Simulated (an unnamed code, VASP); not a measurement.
## YSb in two plane-wave programs

Wanted: the spread between two codes on one cell, functional and k mesh.

Calculated with the unnamed code; plane waves, with VASP 6.6.1 beside it; relaxation of cell and atoms at r2SCAN.

The database entry behind the starting cell differs from later determinations by our own check (about 0.5 % long), so it need not match the best structure at ambient conditions.

### 1. Starting point

It takes space group Fm-3m (No. 225, cubic). Conventional cell: a = 6.190 Å, b = 6.190 Å, c = 6.190 Å, α = 90.00°, β = 90.00°, γ = 90.00°. Nearest to Sb lie 6 Y at 3.10 Å. Nearest to Y lie 6 Sb at 3.10 Å. Farther neighbours are not listed.

Coordinates:

```cif
data_structure
_symmetry_space_group_name_H-M 'Fm-3m'
_symmetry_Int_Tables_number 225
_cell_length_a 6.1900
_cell_length_b 6.1900
_cell_length_c 6.1900
_cell_angle_alpha 90.000
_cell_angle_beta 90.000
_cell_angle_gamma 90.000
_cell_volume 237.18
loop_
_atom_site_label
_atom_site_type_symbol
_atom_site_symmetry_multiplicity
_atom_site_Wyckoff_symbol
_atom_site_fract_x
_atom_site_fract_y
_atom_site_fract_z
_atom_site_occupancy
Sb1 Sb 4 a 0.00000 0.00000 0.00000 1
Y1 Y 4 b 0.50000 0.00000 0.00000 1
```

### 2. VASP: relaxation of cell and atoms, r2SCAN

The relaxed volume is the usual yardstick between codes: its relative difference is about their pressure difference at one cell divided by the bulk modulus.

Lines of VASP's logs that name or quote its potential files are left out.

Input file INCAR:

```
SYSTEM = YSb
PREC = Accurate
ENCUT = 450
EDIFF = 1E-06
NELM = 100
ISMEAR = 0
SIGMA = 0.03
LREAL = .FALSE.
ALGO = Normal
METAGGA = R2SCAN
LASPH = .TRUE.
LORBIT = 11
LWAVE = .FALSE.
LCHARG = .FALSE.
KPAR = 2
IBRION = 2
NSW = 50
ISIF = 3
EDIFFG = -0.01
```

Input file POSCAR:

```
YSb
1.0
    0.0000000000      3.0950000000      3.0950000000
    3.0950000000      0.0000000000      3.0950000000
    3.0950000000      3.0950000000      0.0000000000
Sb Y
1 1
Direct
    0.0000000000      0.0000000000      0.0000000000
    0.5000000000      0.5000000000      0.5000000000
```

Input file KPOINTS:

```
Automatic mesh
0
Gamma
6 6 6
0 0 0
```

PAW data sets: Sb and Y_sv (PBE family, release 64).

On the command line:

```console
$ mpirun -np 2 vasp_std
```

Numbers of over 12 decimals in the logs are rounded to 6 here.

The program printed:

```text
[banner, memory and clock lines left out]
running    2 mpi-ranks, on    1 nodes
 distrk:  each k-point on    1 cores,    2 groups
 distr:  one band on    1 cores,    1 groups

 POSCAR found type information on POSCAR SbY
 POSCAR found :  2 types and       2 ions
|                                                                             |
|               ----> ADVICE to this user running VASP <----                  |
|                                                                             |
|     You enforced a specific xc type in the INCAR file but a different       |
|     [... a line on the potential file left out ...]
|     I HOPE YOU KNOW WHAT YOU ARE DOING!                                     |
|                                                                             |

 LDA part: xc-table for (None), standard interpolation
 POSCAR, INCAR and KPOINTS ok, starting setup
 FFT: planning ... GRIDC
 FFT: planning ... GRID_SOFT
 FFT: planning ... GRID
 WAVECAR not read
 entering main loop
       N       E                     dE             d eps       ncg     rms          rms(c)
DAV:   1     0.146803057415E+02    0.14680E+02   -0.69500E+03   384   0.107E+03
DAV:   2    -0.477664709090E+02   -0.62447E+02   -0.58078E+02   444   0.232E+02
DAV:   3    -0.527125251739E+02   -0.49461E+01   -0.48746E+01   728   0.451E+01
DAV:   4    -0.528429807032E+02   -0.13046E+00   -0.13010E+00   492   0.748E+00
DAV:   5    -0.528469985384E+02   -0.40178E-02   -0.40174E-02   572   0.114E+00    0.256E+01
DAV:   6    -0.488819997239E+02    0.39650E+01   -0.24927E+00   552   0.116E+01    0.175E+01
DAV:   7    -0.488594387334E+02    0.22561E-01   -0.21049E+00   480   0.895E+00    0.421E+00
DAV:   8    -0.487989496076E+02    0.60489E-01   -0.17673E-01   452   0.287E+00    0.158E+00
DAV:   9    -0.487883715523E+02    0.10578E-01   -0.69674E-02   472   0.170E+00    0.452E-01
DAV:  10    -0.487884400387E+02   -0.68486E-04   -0.13564E-03   492   0.310E-01    0.115E-01
DAV:  11    -0.487885593132E+02   -0.11927E-03   -0.15172E-04   500   0.122E-01    0.362E-02
DAV:  12    -0.487885554489E+02    0.38642E-05   -0.57615E-05   484   0.533E-02    0.141E-02
DAV:  13    -0.487885569368E+02   -0.14879E-05   -0.39673E-06   480   0.158E-02    0.293E-03
DAV:  14    -0.487885568814E+02    0.55391E-07   -0.25233E-07   288   0.407E-03
   1 F= -.48788557E+02 E0= -.48788557E+02  d E =-.487886E+02
 curvature:   0.00 expect dE= 0.000E+00 dE for cont linesearch  0.000E+00
 trial: gam= 0.00000 g(F)=  0.256E-60 g(S)=  0.536E-02 ort = 0.000E+00 (trialstep = 0.100E+01)
 search vector abs. value=  0.536E-02
 bond charge predicted
       N       E                     dE             d eps       ncg     rms          rms(c)
DAV:   1    -0.488109033898E+02   -0.22346E-01   -0.57588E-01   396   0.619E+00    0.999E-01
DAV:   2    -0.487979192944E+02    0.12984E-01   -0.77266E-02   488   0.219E+00    0.659E-01
DAV:   3    -0.487887404794E+02    0.91788E-02   -0.46235E-02   568   0.140E+00    0.754E-01
DAV:   4    -0.487886913233E+02    0.49156E-04   -0.24570E-03   476   0.436E-01    0.443E-01
DAV:   5    -0.487891690307E+02   -0.47771E-03   -0.11729E-03   684   0.170E-01    0.377E-02
DAV:   6    -0.487891730835E+02   -0.40528E-05   -0.16387E-04   464   0.753E-02    0.413E-02
DAV:   7    -0.487891825627E+02   -0.94792E-05   -0.25466E-05   628   0.286E-02    0.252E-02
DAV:   8    -0.487891814735E+02    0.10892E-05   -0.27530E-06   444   0.130E-02    0.116E-02
DAV:   9    -0.487891795271E+02    0.19464E-05   -0.14164E-06   344   0.117E-02    0.203E-03
DAV:  10    -0.487891798790E+02   -0.35184E-06   -0.18383E-07   240   0.391E-03
   2 F= -.48789180E+02 E0= -.48789180E+02  d E =-.622998E-03
 trial-energy change:   -0.000623  1 .order   -0.000693   -0.005356    0.003969
 step:   0.5632(harm=  0.5743)  dis= 0.00000  next Energy=   -48.790053 (dE=-0.150E-02)
 bond charge predicted
       N       E                     dE             d eps       ncg     rms          rms(c)
DAV:   1    -0.487943519000E+02   -0.51724E-02   -0.11141E-01   400   0.271E+00    0.449E-01
DAV:   2    -0.487916060661E+02    0.27458E-02   -0.13769E-02   456   0.975E-01    0.275E-01
DAV:   3    -0.487899640350E+02    0.16420E-02   -0.86535E-03   612   0.623E-01    0.327E-01
DAV:   4    -0.487899408882E+02    0.23147E-04   -0.48428E-04   508   0.190E-01    0.195E-01
DAV:   5    -0.487900425529E+02   -0.10166E-03   -0.28097E-04   708   0.770E-02    0.220E-02
DAV:   6    -0.487900414289E+02    0.11240E-05   -0.14465E-05   452   0.304E-02    0.220E-02
DAV:   7    -0.487900500499E+02   -0.86210E-05   -0.41768E-06   604   0.110E-02    0.955E-03
DAV:   8    -0.487900501704E+02   -0.12047E-06   -0.17253E-07   240   0.316E-03
   3 F= -.48790050E+02 E0= -.48790050E+02  d E =-.149329E-02
 curvature:  -0.29 expect dE=-0.225E-05 dE for cont linesearch -0.225E-05
 trial: gam=-0.03677 g(F)=  0.136E-60 g(S)=  0.783E-05 ort = 0.205E-03 (trialstep = 0.913E+00)
 search vector abs. value=  0.115E-07
 reached required accuracy - stopping structural energy minimisation
```

Parts of OUTCAR (step 2):

```text
ion  position               nearest neighbor table
   1  0.000  0.000  0.000-   2 3.10   2 3.10   2 3.10   2 3.10   2 3.10   2 3.10
   2  0.500  0.500  0.500-   1 3.10   1 3.10   1 3.10   1 3.10   1 3.10   1 3.10

  LATTYP: Found a face centered cubic cell.
 ALAT       =     6.1900000000

 Subroutine GETGRP returns: Found 48 space group operations
 (whereof 48 operations were pure point group operations)

The static configuration has the point symmetry O_h .

 Found     16 irreducible k-points:

   k-points           NKPTS =     16   k-points in BZ     NKDIM =     16   number of bands    NBANDS=     12

   dimension x,y,z NGX =    30 NGY =   30 NGZ =   30
   dimension x,y,z NGXF=    60 NGYF=   60 NGZF=   60

   ENCUT  =  450.0 eV  33.07 Ry    5.75 a.u.   7.57  7.57  7.57*2*pi/ulx,y,z

   NELECT =      16.0000    total number of electrons

 k-points in reciprocal lattice and weights: Automatic mesh
   0.00000000  0.00000000  0.00000000       0.005
   0.16666667  0.00000000  0.00000000       0.037
   0.33333333  0.00000000  0.00000000       0.037
   0.50000000  0.00000000  0.00000000       0.019
   0.16666667  0.16666667  0.00000000       0.028
   0.33333333  0.16666667  0.00000000       0.111
   0.50000000  0.16666667  0.00000000       0.111
  -0.33333333  0.16666667  0.00000000       0.111
  -0.16666667  0.16666667  0.00000000       0.056
[...]
-0.33333333  0.33333333  0.16666667       0.111
  -0.33333333  0.50000000  0.16666667       0.056

 average (electrostatic) potential at core
       1 -91.4571       2 -40.2704

 E-fermi :   4.9725

 k-point     1 :       0.0000    0.0000    0.0000
  band No.  band energies     occupation
      1     -39.4815      2.00000
      2     -18.7725      2.00000
      3     -18.7725      2.00000
      4     -18.7725      2.00000
      5      -5.1953      2.00000
      6       5.6634      0.00000
      7       5.6634      0.00000
      8       5.6634      0.00000
      9       6.3576      0.00000
     10       6.3576      0.00000
    ...

 k-point     2 :       0.1667    0.0000    0.0000
  band No.  band energies     occupation
    ...
      4     -18.7735      2.00000
      5      -4.9054      2.00000
      6       3.7752      2.00000
      7       4.4794      2.00000
      8       4.4794      2.00000
      9       6.7397      0.00000
     10       6.7397      0.00000
     11       6.9433      0.00000
     12       8.4204      0.00000

 k-point     3 :       0.3333    0.0000    0.0000
  band No.  band energies     occupation
    ...
      4     -18.7754      2.00000
      5      -4.1906      2.00000
      6       1.6772      2.00000
      7       3.4777      2.00000
      8       3.4777      2.00000
      9       7.4726      0.00000
     10       7.5730      0.00000
     11       7.5730      0.00000
     12      10.4902      0.00000

  Total        0.0104020      0.0104020      0.0104020      0.0000000      0.0000000     -0.0000000
  in kB        0.2779760      0.2779760      0.2779760      0.0000000      0.0000000     -0.0000000
  external PRESSURE =       0.2779760 kB  Pullay stress =       0.0000000 kB

  energy-cutoff  :      450.00
  volume of cell :       59.95
      direct lattice vectors                 reciprocal lattice vectors
    -0.000000000  3.106439137  3.106439137    -0.160955994  0.160955994  0.160955994
     3.106439137 -0.000000000  3.106439137     0.160955994 -0.160955994  0.160955994
     3.106439137  3.106439137  0.000000000     0.160955994  0.160955994 -0.160955994

 POSITION                                       TOTAL-FORCE (eV/Angst)
 -----------------------------------------------------------------------------------
      0.00000      0.00000      0.00000        -0.000000      0.000000     -0.000000
      3.10644      3.10644      3.10644         0.000000     -0.000000      0.000000
 -----------------------------------------------------------------------------------
    total drift:                                0.000000     -0.000000      0.000000

  FREE ENERGIE OF THE ION-ELECTRON SYSTEM (eV)
  ---------------------------------------------------
  free  energy   TOTEN  =       -48.7900501704 eV

  energy  without entropy=      -48.7900501704  energy(sigma->0) =      -48.79005017

 reached required accuracy - stopping structural energy minimisation

 total charge
# of ion       s       p       d       f       tot
--------------------------------------------------
    1        1.092   1.493   0.011   0.000   2.596
    2        2.157   6.307   0.872   0.028   9.363
--------------------------------------------------
tot          3.249   7.799   0.883   0.028  11.960

[... 3 further parts left out ...]
```

### 3. The unnamed code: relaxation of cell and atoms, r2SCAN

The unnamed code runs on its default PAW (the set named soft_2) files.

The same cell, functional, mesh and smearing now go to the unnamed code, which takes its cutoff from its data sets.

Input file input.yaml:

```yaml
crystal:
  lattice:
    - [0.0, 3.095, 3.095]
    - [3.095, 0.0, 3.095]
    - [3.095, 3.095, 0.0]
  atoms:
    - { symbol: Sb, position: [0.0, 0.0, 0.0] }
    - { symbol: "Y", position: [0.5, 0.5, 0.5] }
hamiltonian:
  xc: r2scan
  pseudopotentials: { kind: paw }
kpoints:
  mp_grid: { grid: [6, 6, 6] }
scf:
  occupations: { method: gaussian, width: 0.03 }
relax:
  f_tol: 0.01
  max_steps: 60
  cell: { stress_tol: 0.05 }
output:
  forces: true
  stress: true
```

On the command line:

```console
$ dft run input.yaml --threads 4 --pin off --max-ram 9216MiB --backend cpu --events-out ev --progress --plain --runs-dir out
```

The program printed:

```text
Engine: dft, x86_64-unknown-linux-gnu
Pseudopotentials: kind: paw
Pseudopotential: Sb, paw, valence charge 15, recommended cutoff 500 eV (meta_gga), Sb.paw
Pseudopotential: Y, paw, valence charge 11, recommended cutoff 500 eV (meta_gga), Y.paw
Functional definition: r2SCAN
  parameter k0 = 0.174
  parameter k1 = 0.065
  parameter a1 = 4.9479
  exchange = r2scan_x(k0 = k0, k1 = k1, a1 = a1)
  correlation = r2scan_c
Crystal: 2 atoms, lattice volume = 59.294 Å³
Basis set: ecut = 500 eV, 1459 PW (Γ), exchange–correlation on 128×128×128 points (64 copies of the dense FFT grid, shifted against one another)
Bands: 17, of which v1, the nominal top of the filled ones, is band 13 counted from 1 (12 counted from 0)
Symmetry: 48 space group operations
Space group: Fm-3m (ITA 225), of the structure as read, at distance tolerance 3.9e-5 Å
k-points: 16 of 216
Non-local potential: Sb, projectors of the file, l = 0: 2, l = 1: 2, l = 2: 2, l = 3: 2
Non-local potential: Y, projectors of the file, l = 0: 3, l = 1: 2, l = 2: 2, l = 3: 1
PAW form: soft (Blöchl's): semilocal exchange-correlation on the pseudo side does not see the compensation charge
PAW frozen core: Sb, regenerated for the run's functional (the file was generated under x = pbe(κ = 0.804, μ = 0.219515), c = pbe(β = 0.066725))
PAW frozen core: Y, regenerated for the run's functional (the file was generated under x = pbe(κ = 0.804, μ = 0.219515), c = pbe(β = 0.066725))
PAW one-centre angular grid: Sb, 590 points (default); XC on 160 Gauss nodes
PAW one-centre angular grid: Y, 590 points (default); XC on 160 Gauss nodes
Initial density: superposition of atomic densities (neutral atoms: chi_scale 0, normalization atom), corrected by the library's trained network
Initial wavefunctions: pseudopotential atomic-orbital guess
Functional: x = r2scan, c = r2scan; τ floored in thin density (d = 2e-4 eV/Å³)
SCF iter   1: F=—  HF=-10361.643570 eV  |F-HF|=—  |Δ(HF+E_count)|=         —  Δρ=6.76e-3  dr2=5.09e-2  dr2_τ=7.13e-3  ethr=1.77e-3  ⟨swp⟩=5.9  Hψ=1400  notcnv=0
preconditioner: auto → none  [insulator: Δε(μ)=0.309 eV  Ē_g=7.042 eV  σ=0.030 eV  W_gap=1.00  n_scr=14 (ndim 8)  ℏωp=13.6 eV  f_vac=0.000  D(μ)=0.00/eV (n_scr^D=0)  ε∞_Penn≈4.8]
SCF iter   2: F=—  HF=-10361.667348 eV  |F-HF|=—  |Δ(HF+E_count)|=   2.38e-2  Δρ=2.59e-3  dr2=2.21e-3  dr2_τ=1.31e-3  ethr=1.96e-4  ⟨swp⟩=3.5  Hψ=638  notcnv=0  defer=1
SCF iter   3: F=—  HF=-10361.667854 eV  |F-HF|=—  |Δ(HF+E_count)|=   5.07e-4  Δρ=1.48e-3  dr2=6.00e-4  dr2_τ=2.91e-5  ethr=8.49e-6  ⟨swp⟩=2.0  Hψ=510  notcnv=0  defer=1
SCF iter   4: F=—  HF=-10361.668210 eV  |F-HF|=—  |Δ(HF+E_count)|=   3.56e-4  Δρ=3.31e-4  dr2=3.92e-5  dr2_τ=1.97e-6  ethr=2.31e-6  ⟨swp⟩=2.0  Hψ=333  notcnv=0  defer=1
SCF iter   5: F=—  HF=-10361.668218 eV  |F-HF|=—  |Δ(HF+E_count)|=   7.55e-6  Δρ=4.46e-5  dr2=1.45e-6  dr2_τ=8.50e-8  ethr=1.51e-7  ⟨swp⟩=2.0  Hψ=453  notcnv=0  defer=1
SCF iter   6: F=—  HF=-10361.668218 eV  |F-HF|=—  |Δ(HF+E_count)|=   3.96e-7  Δρ=1.69e-5  dr2=1.88e-7  dr2_τ=5.36e-9  ethr=5.56e-9  ⟨swp⟩=2.9  Hψ=441  notcnv=0  defer=1
SCF iter   7: F=-10361.668218 eV  HF=-10361.668218 eV  |F-HF|=6.04e-10  |Δ(HF+E_count)|=   4.22e-8  Δρ=2.54e-6  dr2=4.73e-9  dr2_τ=7.32e-11  ethr=3.85e-10  ⟨swp⟩=4.1  Hψ=818  notcnv=0
SCF 1 converged in 7 iterations: F = -10361.668218 eV  dr2 = 4.73e-9
  greatest PAW one-centre occupation: 0.996 electrons in one spin orbital (limit 2), on the Y atom at site 1 (counted from 0), in its partial waves of l = 0
relax step   1: F+E_penalty+E_count = -10361.66821806 eV  Δ(F+E_penalty+E_count) = +0.000e0 eV  max|allowed force component| = 7.179e-29 eV/Å  Δτ_max = 0.0000 Å  P = +0.673 GPa  Ω = 59.294 Å³  (7 SCF iters, dr2 threshold 1.00e-7 eV, accepted)
[...]
relax step   2: F+E_penalty+E_count = -10361.66833908 eV  Δ(F+E_penalty+E_count) = -1.210e-4 eV  max|allowed force component| = 7.954e-30 eV/Å  Δτ_max = 0.0000 Å  P = -0.571 GPa  Ω = 60.445 Å³  energy of the carried Pulay correction = -1.730e-4 eV  (5 SCF iters, dr2 threshold 2.00e-7 eV, accepted)
[...]
relax step   3: F+E_penalty+E_count = -10361.66939227 eV  Δ(F+E_penalty+E_count) = -1.053e-3 eV  max|allowed force component| = 9.039e-30 eV/Å  Δτ_max = 0.0000 Å  P = -0.009 GPa  Ω = 59.911 Å³  energy of the carried Pulay correction = -9.317e-5 eV  (4 SCF iters, dr2 threshold 2.00e-7 eV, accepted)
[...]
relax step   4: F+E_penalty+E_count = -10361.66948768 eV  Δ(F+E_penalty+E_count) = -9.542e-5 eV  max|allowed force component| = 8.908e-30 eV/Å  Δτ_max = 0.0000 Å  P = -0.009 GPa  Ω = 59.911 Å³  stress off target by 8.52e-3 GPa  SCF on the basis re-selected at this cell (its energy is not comparable with the rows above)  (5 SCF iters)
basis re-selected at this cell: Δ(F+E_penalty+E_count) = -9.542e-5 eV, ΔP = +0.001 GPa vs the last step (what re-selecting the basis moved, of the pressure what is left beyond the Pulay correction that the steps carried, after the strain that the cell walked since its last selection, with what the two solves' SCF thresholds leave and, on support functions, any second-order correction that the steps lacked; it is no measure of the basis error at this ecutwfc). The dense FFT grid was sized anew with the basis: this SCF ran on 36×36×36 points, the steps before it on 32×32×32, so part of this shift can come from that change (see relax.cell in the input reference). [rest of the remark cut]
SCF converged after 5 iterations
Free energy (F): -10361.669488 eV
Harris-Foulkes:  -10361.669488 eV  (|F-HF|=0.00e0)
Internal energy: -10361.669488 eV  (E = F + TS)
E sigma→0 (E₀):  -10361.669488 eV
Fermi energy:    9.807535 eV
--- Per-component energies (eV) ---
  E_band       = -292.600685
  E_kinetic    = 511.990862
  E_local      = -2228.954832  (includes V_loc(G=0)·N_el)
  E_nonlocal   = 413.536033
  E_hartree    = 938.811574
  E_xc         = -296.495167
  E_vxc        = -325.971292  (∫ρ·V_xc dr)
  E_paw        = -7445.271290  (= ΣΔE_a)
  E_vpaw       = -559.685015  (= ΣTr[D̂ρ^β])
  E_aug_tail   = 0.000003  (compensation charges beyond the density's cutoff)
  E_vtau       = 18.860426  (kinetic-family band-sum trace: ∫τ·v_τ [+ j·A + Jᵃ·Aᵃ] dr)
  E_ewald      = -2255.638754
  E_core_change = 0.352084  (= ΣΔE_core)
  E_smearing   = -0.000000  (= −TS)
  E_closure    = -0.000000  (closes the sum)
  Σ components = -10361.669488   (vs F -10361.669488, Δ=0.00e0)
--- Forces (eV/Å), atoms counted from 1 ---
  atom   1  Sb    -0.00000000     0.00000000    -0.00000000
  atom   2  Y      0.00000000    -0.00000000     0.00000000
  max |Σ_I F_I| component: 1.58e-29 eV/Å
--- Stress (GPa, compression-positive) ---
       -0.008516      -0.000000      -0.000000
       -0.000000      -0.008516      -0.000000
       -0.000000      -0.000000      -0.008516
  P = ⅓ Tr σ = -0.0085 GPa (-0.085 kbar)
--- Relaxed structure (3 steps of the walk, 3 accepted, 1 SCFs on fresh bases) ---
  F+E_penalty+E_count = -10361.66948768 eV   max|allowed force component| = 8.908e-30 eV/Å   (the final SCF, on the basis selected at the relaxed cell)
  cell:  # Å, volume = 59.9112 Å³
    - [0, 3.105699, 3.105699]
    - [3.105699, 0, 3.105699]
    - [3.105699, 3.105699, 0]
  atoms:
    - { symbol: Sb, position: [0, 0, 0] }
    - { symbol: Y, position: [0.5, 0.5, 0.5] }
```

It took 2.2 s on 4 threads of Intel Xeon 6975P-C (Granite Rapids), shared host; peak memory 0.57 GiB; 6.6 s of CPU time.

### 4. Side by side

Known differences besides the PAW data sets themselves: VASP keeps PBE cores, the unnamed code makes them for the functional; both relaxations stop at a tolerance, which leaves soft axes loose, and VASP keeps its plane-wave basis; the data sets hold 26 valence electrons in the unnamed code (default PAW (the set named soft_2) files) and 16 in VASP; the cutoff is 500 eV in the unnamed code and 450 eV in VASP; the unnamed code adds a Pulay correction to the stress that steers its cell, VASP none. Total energies have different zeros and are not compared.

The two programs side by side:

```csv
quantity,unnamed code,VASP,difference
volume (Å³),59.91,59.95,-0.07 %
"edge a after relaxation, in the typed setting (Å)",4.392,4.393,-0.03 %
```

The walks stopped with -0.01 GPa left in the unnamed code and 0.03 GPa in VASP; each walk ends within a tolerance, so the volume difference is uncertain by about these residues over the bulk modulus, most in soft cells.

### 5. Outcome

- difference in volume (relaxation of cell and atoms, r2SCAN): -0.071 %

**Reading.** The difference in volume is -0.071 % (relaxation of cell and atoms, r2SCAN), within the 1.2 % picked in this series as the mark of a large difference, as far as the stopping tolerances let one tell. How closely two codes agree says nothing of how well the functional describes the real material.

[Lines on the potential files, build, host, timing and source positions are cut from VASP's logs without a mark.]

[Logs are printed without paths, hosts, clocks, repeated set-up lines and the standing remarks that a program may print on its own settings, such as how far it seeks lower states.]

[Hosts, paths, dates, database ids (printed as entryN), source tags and the programs' standing remarks are cut or masked in the printed files.]
